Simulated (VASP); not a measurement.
# Si12HCO23 (a cell with a defect) in VASP: single point with HSE06

Aim: the single point of Si12HCO23 (a cell with a defect) with HSE06.

Everything below comes from runs of VASP 6.6.1. Logs are shortened: lines on timing, memory, paths and dates and some standing lists are left out, and cuts for length are marked.

### 1 The cell of the first run

The cell holds a defect, 37 atoms: a = 7.454 Å, b = 7.454 Å, c = 10.042 Å, α = 70.32°, β = 70.32°, γ = 71.37°.

### 2 Single point, HSE06

File POSCAR:

```
Si12HCO23
1.0
   -2.5104095144      4.3481568267      5.5092742089
    5.0208190287      0.0000000000      5.5092742089
    5.0208190287      8.6963136534      0.0000000000
Si O C H
12 23 1 1
Direct
    0.3942515015      0.9319991583      0.0399978090
    0.9177016340      0.4142943606      0.2749431923
   -0.0092346502     -0.0093259282      0.2657329732
    0.5094546364      0.5040771290      0.0158257357
    0.0797491521      0.5683204291      0.4613659847
    0.5839544194      0.0772022793      0.2091393387
    0.3975024434      0.9359743034      0.5418311561
    0.9134103138      0.4246854605      0.7916818975
   -0.0039566589     -0.0007268100      0.7704177363
    0.4764329735      0.4976213849      0.5294034872
    0.1185289529      0.5651485525      0.9409675990
    0.5923558985      0.0687431391      0.7093911417
    0.0434725816      0.4769489249      0.3482426161
    0.5459276076      0.9854948689      0.0981202665
    0.0601278618      0.8015467391      0.3922863266
    0.5618083799      0.3130875096      0.1488935512
    0.1686406467      0.0215868279      0.1191254466
    0.3020176878      0.4655773903      0.4827244671
    0.8047043398      0.9656558202      0.2287694272
    0.4334416140      0.6929103393      0.0848328168
    0.9238454016      0.1828358647      0.3314369446
    0.4261849440      0.0288000000      0.3667205596
    0.9696252365      0.4942336217      0.0999905819
    0.0909358885      0.4733079525      0.8249889997
    0.5598723747      0.9787679685      0.5945467062
    0.0662182831      0.8031192439      0.8924107659
    0.5621004391      0.3073826932      0.6449428527
    0.1755993749      0.0271095374      0.6229693489
    0.7033178490      0.5296513996      0.8821923879
    0.3424066154      0.4809302152      0.9562819562
    0.8133676384      0.9765838731      0.7279573837
    0.4320205618      0.6958456329      0.5789383004
    0.9333064861      0.1894218709      0.8356609481
    0.4302830447      0.0218881316      0.8647278425
    0.9235880851      0.5189378801      0.6175466187
    0.6578163180      0.5437823663      0.3461996526
    0.6020170786      0.6755631054      0.2665430153
```

File INCAR.step1:

```
SYSTEM = Si12HCO23
PREC = Accurate
ENCUT = 520
EDIFF = 1E-5
ISMEAR = -1
SIGMA = 0.01
LREAL = Auto
LASPH = .TRUE.
NELM = 120
ALGO = Normal
ISIF = 2
LWAVE = .TRUE.
LCHARG = .FALSE.
GGA = PE
NELECT = 190.0
NBANDS = 120
GGA_COMPAT = .FALSE.
```

File INCAR.step2:

```
SYSTEM = Si12HCO23
PREC = Accurate
ENCUT = 520
EDIFF = 1E-6
ISMEAR = -1
SIGMA = 0.01
LREAL = Auto
LASPH = .TRUE.
NELM = 120
ALGO = Normal
ISIF = 2
LWAVE = .FALSE.
LCHARG = .FALSE.
GGA = PE
LHFCALC = .TRUE.
HFSCREEN = 0.2079
PRECFOCK = Fast
ISTART = 1
NELECT = 190.0
NBANDS = 120
GGA_COMPAT = .FALSE.
```

File KPOINTS:

```
Automatic mesh
0
Gamma
  1 1 1
  0.25 0.25 0.25
```

Potentials or basis: VASP PAW PBE potentials, release 64 (Si, O, C, H).

Command:

```
> cat potpaw_PBE.64/Si/POTCAR potpaw_PBE.64/O/POTCAR potpaw_PBE.64/C/POTCAR potpaw_PBE.64/H/POTCAR > POTCAR
> cp INCAR.step1 INCAR
> mpirun -np 1 vasp_std > vasp.out
> cp INCAR.step2 INCAR
> mpirun -np 1 vasp_std > vasp.out
```

OUTCAR:

```text
SYSTEM = Si12HCO23
   PREC = Accurate
   ENCUT = 520
   EDIFF = 1E-6
   ISMEAR = -1
   LREAL = Auto
   LASPH = .TRUE.
   NELM = 120
   ISIF = 2
   GGA = PE
   LHFCALC = .TRUE.
   HFSCREEN = 0.2079
   PRECFOCK = Fast
   ISTART = 1
   NELECT = 190.0

 ion  position               nearest neighbor table
   1  0.394  0.932  0.040-  34 1.62  17 1.63  14 1.63  20 1.64   4 3.10   3 3.10  12 3.10   6 3.14

   2  0.918  0.414  0.275-  23 1.60  21 1.62  13 1.62  36 1.88   3 3.06  11 3.15
   3  0.991  0.991  0.266-  17 1.62  15 1.62  19 1.63  21 1.64   2 3.06   5 3.10   6 3.10   1 3.10

   4  0.509  0.504  0.016-  29 1.62  30 1.63  20 1.63  16 1.64   1 3.10   6 3.10  11 3.11   8 3.11

   5  0.080  0.568  0.461-  35 1.61  15 1.62  13 1.63  18 1.64   8 3.06   3 3.10  10 3.10
   6  0.584  0.077  0.209-  14 1.62  16 1.63  22 1.63  19 1.63   3 3.10   4 3.10   7 3.10   1 3.14

   7  0.398  0.936  0.542-  28 1.62  22 1.62  25 1.62  32 1.65  12 3.10   6 3.10   9 3.11
   8  0.913  0.425  0.792-  29 1.62  33 1.63  35 1.64  24 1.64  11 3.05   5 3.06   9 3.10   4 3.11

   9  0.996  0.999  0.770-  26 1.63  31 1.63  33 1.63  28 1.63   8 3.10   7 3.11  11 3.11  12 3.12

  10  0.476  0.498  0.529-  27 1.61  32 1.62  18 1.63  36 1.88   5 3.10  12 3.10
  11  0.119  0.565  0.941-  26 1.62  30 1.63  24 1.63  23 1.64   8 3.05   4 3.11   9 3.11   2 3.15

  12  0.592  0.069  0.709-  31 1.62  34 1.63  25 1.63  27 1.64   7 3.10   1 3.10  10 3.10   9 3.12

  13  0.043  0.477  0.348-   2 1.62   5 1.63
  14  0.546  0.985  0.098-   6 1.62   1 1.63
  15  0.060  0.802  0.392-   5 1.62   3 1.62
  16  0.562  0.313  0.149-   6 1.63   4 1.64
  17  0.169  0.022  0.119-   3 1.62   1 1.63
  18  0.302  0.466  0.483-  10 1.63   5 1.64
[... 15 lines left out ...]
  34  0.430  0.022  0.865-   1 1.62  12 1.63
  35  0.924  0.519  0.618-   5 1.61   8 1.64
  36  0.658  0.544  0.346-  37 1.10  10 1.88   2 1.88
  37  0.602  0.676  0.267-  36 1.10

  LATTYP: Found a base centered monoclinic cell.
 ALAT       =    12.1085520585
 B/A-ratio  =     0.7181959999
 C/A-ratio  =     0.8293013078
 COS(beta)  =    -0.4146506539

  Lattice vectors:

 A1 = (   2.5104095144,  -4.3481568267,  -5.5092742089)
 A2 = (  -5.0208190287,   0.0000000000,  -5.5092742089)
 A3 = (   5.0208190287,   8.6963136534,   0.0000000000)

Analysis of symmetry for initial positions (statically):
=====================================================================
 Subroutine PRICEL returns:
 Original cell was already a primitive cell.

 Routine SETGRP: Setting up the symmetry group for a
 base centered monoclinic supercell.

 Subroutine GETGRP returns: Found  1 space group operations
 (whereof  1 operations were pure point group operations)
 out of a pool of  4 trial point group operations.

The static configuration has the point symmetry C_1 .

Analysis of symmetry for dynamics (positions and initial velocities):
=====================================================================
 Subroutine PRICEL returns:
 Original cell was already a primitive cell.

 Routine SETGRP: Setting up the symmetry group for a
 base centered monoclinic supercell.

 Subroutine GETGRP returns: Found  1 space group operations
 (whereof  1 operations were pure point group operations)
 out of a pool of  4 trial point group operations.

The dynamic configuration has the point symmetry C_1 .

 Subroutine INISYM returns: Found  1 space group operations
 (whereof  1 operations are pure point group operations),
 and found     1 'primitive' translations

----------------------------------------------------------------------------------------

                                     Primitive cell

  volume of cell :     481.0987

  direct lattice vectors                    reciprocal lattice vectors
    -2.510409514  4.348156827  5.509274209    -0.099585346  0.057495626  0.090756056
     5.020819029  0.000000000  5.509274209     0.099585346 -0.057495626  0.090756056
     5.020819029  8.696313653  0.000000000     0.049792673  0.086243439 -0.045378028

  length of vectors
     7.453906763  7.453906763 10.041638057     0.146491126  0.146491126  0.109436770

  position of ions in fractional coordinates (direct lattice)
     0.394251502  0.931999158  0.039997809
     0.917701634  0.414294361  0.274943192
     0.990765350  0.990674072  0.265732973
     0.509454636  0.504077129  0.015825736
     0.079749152  0.568320429  0.461365985
     0.583954419  0.077202279  0.209139339
[... 29 lines left out ...]
     0.657816318  0.543782366  0.346199653
     0.602017079  0.675563105  0.266543015

  ion indices of the primitive-cell ions
   primitive index   ion index
                 1           1
                 2           2
                 3           3
                 4           4
                 5           5
                 6           6
[... 29 lines left out ...]
                36          36
                37          37

----------------------------------------------------------------------------------------

 KPOINTS: Automatic mesh

Automatic generation of k-mesh.
 Grid dimensions read from file:
 generate k-points for:    1    1    1

 Generating k-lattice:

  Cartesian coordinates                     Fractional coordinates (reciprocal lattice)
    -0.099585346  0.057495626  0.090756056     1.000000000  0.000000000  0.000000000
     0.099585346 -0.057495626  0.090756056     0.000000000  1.000000000 -0.000000000
     0.049792673  0.086243439 -0.045378028     0.000000000  0.000000000  1.000000000

  Length of vectors
     0.146491126  0.146491126  0.109436770

  Shift w.r.t. Gamma in fractional coordinates (k-lattice)
     0.250000000  0.250000000  0.250000000

 Subroutine IBZKPT returns following result:
 ===========================================

 Found      1 irreducible k-points:

 Following reciprocal coordinates:
            Coordinates               Weight
  0.250000  0.250000  0.250000      2.000000
   k-points           NKPTS =      1   k-points in BZ     NKDIM =      2   number of bands    NBANDS=    120
   number of dos      NEDOS =    301   number of ions     NIONS =     37
   total plane-waves  NPLWV = 250880
   dimension x,y,z NGX =    56 NGY =   56 NGZ =   80
   dimension x,y,z NGXF=   112 NGYF=  112 NGZF=  160
   ions per type =              12  23   1   1
   NGX,Y,Z   is equivalent  to a cutoff of  12.49, 12.49, 13.24 a.u.
   NGXF,Y,Z  is equivalent  to a cutoff of  24.98, 24.98, 26.49 a.u.
 SYSTEM =  Si12HCO23
   PREC   = accura    normal or accurate (medium, high low for compatibility)
   ISTART =      1    job   : 0-new  1-cont  2-samecut
   ICHARG =      0    charge: 1-file 2-atom 10-const
   ISPIN  =      1    spin polarized calculation?
   LNONCOLLINEAR =      F non collinear calculations
   LSORBIT =      F    spin-orbit coupling
   LASPH  =      T    aspherical Exc in radial PAW
   ENCUT  =  520.0 eV  38.22 Ry    6.18 a.u.  13.86 13.86 18.67*2*pi/ulx,y,z
   NELM   =    120;   NELMIN=  2; NELMDL=  0     # of ELM steps
   EDIFF  = 0.1E-05   stopping-criterion for ELM
   LREAL  =      T    real-space projection
   EDIFFG = 0.1E-04   stopping-criterion for IOM
   NSW    =      0    number of steps for IOM
   IBRION =     -1    ionic relax: 0-MD 1-quasi-New 2-CG
   NFREE  =      0    steps in history (QN), initial steepest desc. (CG)
   ISIF   =      2    stress and relaxation
   ISYM   =      3    0-nonsym 1-usesym 2-fastsym
   POTIM  = 0.5000    time-step for ionic-motion
   TEBEG  =    0.0;   TEEND  =   0.0 temperature during run
   PSTRESS=    0.0 pullay stress
   NELECT =     190.0000    total number of electrons
   NUPDOWN=      -1.0000    fix difference up-down
   EMIN   =  10.00;   EMAX   =-10.00  energy-range for DOS
   EFERMI =   0.00;   METHOD = LEGACY
   ISMEAR =    -1;   SIGMA  =   0.01  broadening in eV -4-tet -1-fermi 0-gaus
   EFERMI_NEDOS =   21; number of points for ismear=-14 and -15
   IALGO  =     38    algorithm
   IMIX   =      1    mixing-type and parameters
     AMIX     =   0.40;   BMIX     =  1.00
     AMIX_MAG =   1.60;   BMIX_MAG =  1.00
  volume/ion in A,a.u.               =      13.00        87.75
  Fermi-wavevector in a.u.,A,eV,Ry     =   1.201106  2.269761 19.628519  1.442655
  Thomas-Fermi vector in A             =   2.336924
   LORBIT       =      0    0 simple, 1 ext, 2 COOP (PROOUT), +10 PAW based schemes
   GGA     = PE    functional components
   LHFCALC =     T    Hartree Fock is set to
   PRECFOCK=fast      Normal, Fast or Accurate (Low or Medium for compatibility)
   ENCUT4O =  -1.0   cutoff for four orbital integrals eV
   NKREDX  =     1    reduce k-point grid by
   NKREDY  =     1    reduce k-point grid by
   NKREDZ  =     1    reduce k-point grid by
   AEXX    =    0.2500 exact exchange contribution
   HFSCREEN=    0.2079 screening length (either q_TF or 0.3 A-1)
   HFSCREENC=   0.2079 screening length for correlation (either q_TF or 0.3 A-1)
   ENCUTFOCK=  -1.0 apply spherical cutoff to Coloumb kernel
   IVDW    =     0    specifies the selected vdW correction
   LEPSILON=     F    determine dielectric tensor
   LRPA    =     F    only Hartree local field effects (RPA)
 non-spin polarized calculation
  energy-cutoff  :      520.00
  volume of cell :      481.10
 maximum number of plane-waves:     12934
 NGX is ok and might be reduce to    56
  NGX = 30; NGY = 30; NGZ = 40

 number of electron     190.0000002 magnetization

 Free energy of the ion-electron system (eV)
  ---------------------------------------------------
  ext. energy  EPLUGINS =         0.00000000
  ---------------------------------------------------
  free energy    TOTEN  =      -352.77369503 eV

  energy without entropy =     -352.77369503  energy(sigma->0) =     -352.77369503

 E-fermi :  -0.1947     XC(G=0):  -7.3882

 val. band max:       -0.5340343864   @ k =   0.2500   0.2500   0.2500
 cond. band min:       1.9403588455   @ k =   0.2500   0.2500   0.2500
 fundamental gap:      2.4743932319
 Fermi energy:        -0.1947102032

 k-point     1 :       0.2500    0.2500    0.2500
  band No.  band energies     occupation
      1     -21.2401      2.00000
      2     -20.9325      2.00000
      3     -20.7600      2.00000
      4     -20.7006      2.00000
      5     -20.5590      2.00000
      6     -20.5203      2.00000
[... 99 lines left out ...]
    106      10.4413      0.00000
    107      10.4797      0.00000
 [bands above 107 left out]

------------------------ aborting loop because EDIFF is reached ----------------------------------------

  FORCE on cell =-STRESS in cart. coord.  units (eV):
  Direction    XX          YY          ZZ          XY          YZ          ZX
  --------------------------------------------------------------------------------------
  -------------------------------------------------------------------------------------
  Total      -20.4122895    -24.1197544    -22.1212001      0.7559300     -1.2663710     -2.3218044
  in kB      -67.9779642    -80.3247379    -73.6690584      2.5174335     -4.2173280     -7.7321820
  external PRESSURE =     -73.9905868 kB  Pullay stress =       0.0000000 kB

 VOLUME and BASIS-vectors are now :
 -----------------------------------------------------------------------------
  energy-cutoff  :      520.00
  volume of cell :      481.10
      direct lattice vectors                 reciprocal lattice vectors
    -2.510409514  4.348156827  5.509274209    -0.099585346  0.057495626  0.090756056
     5.020819029  0.000000000  5.509274209     0.099585346 -0.057495626  0.090756056
     5.020819029  8.696313653  0.000000000     0.049792673  0.086243439 -0.045378028

 POSITION                                       TOTAL-FORCE (eV/Angst)
 -----------------------------------------------------------------------------------
      3.89049      2.06210      7.30668         0.036042     -0.084411     -0.014434
      1.15673      6.38130      7.33833        -0.749411      0.372213      0.361382
      3.82097      6.61890     10.91629         0.041642      0.068669      0.018209
      1.33140      2.35281      5.58382        -0.031139     -0.032158      0.015415
      4.96967      4.35895      3.57039        -0.082953      0.070917     -0.023237
     -0.02830      4.35787      3.64249        -0.004376     -0.014204      0.048572
[... 29 lines left out ...]
      2.81705      5.87095      6.61994         0.079119     -0.259396      0.139160
      3.21883      4.93561      7.03854        -0.071177      0.133997     -0.083730
 -----------------------------------------------------------------------------------
    total drift:                                0.002801     -0.008106     -0.008368

  FREE ENERGIE OF THE ION-ELECTRON SYSTEM (eV)
  ---------------------------------------------------
  free  energy   TOTEN  =      -352.7736950289 eV

  energy  without entropy=     -352.7736950289  energy(sigma->0) =     -352.77369503
```

It took 10 min on 1 thread of AMD EPYC 7R13 (Zen 3), shared host; peak memory 0.74 GiB.

Results:

```
Free energy   : -352.7737 eV
Largest force : 0.941 eV/Å
```

Forces in eV/Å, atoms in the order of the input:
```
Si   0.036 -0.084 -0.014
Si  -0.749  0.372  0.361
Si   0.042  0.069  0.018
Si  -0.031 -0.032  0.015
Si  -0.083  0.071 -0.023
Si  -0.004 -0.014  0.049
Si   0.013  0.028 -0.100
Si   0.015 -0.086  0.020
Si  -0.008 -0.012  0.037
Si   0.651  0.306 -0.607
Si  -0.053 -0.012  0.031
Si  -0.034  0.006 -0.010
O    0.263 -0.183 -0.237
O    0.261  0.029 -0.175
O   -0.159 -0.275 -0.169
O   -0.192 -0.227 -0.135
O   -0.135  0.316 -0.137
O    0.272  0.073  0.367
O    0.308  0.003  0.137
O   -0.130 -0.246  0.174
O   -0.058 -0.409  0.264
O   -0.231  0.240  0.168
O    0.030  0.275  0.050
O    0.375  0.025 -0.191
O    0.327 -0.040 -0.145
O   -0.217 -0.237 -0.134
O   -0.149 -0.354 -0.109
O   -0.117  0.297 -0.141
O   -0.137  0.197 -0.247
O    0.354  0.090  0.090
O    0.305  0.025  0.136
O   -0.265 -0.324  0.093
O   -0.141 -0.281  0.163
O   -0.180  0.265  0.176
O   -0.186  0.256  0.170
C    0.079 -0.259  0.139
H   -0.071  0.134 -0.084
```

Caveat: the k points lie up to 0.92 Å⁻¹ apart; the cell carries a net charge on a neutralising background, which shifts energy and pressure; the cell is charged against a uniform background, so pressure and absolute levels hang on convention; the PAW data sets were made with another functional, which shifts forces and pressure a little.
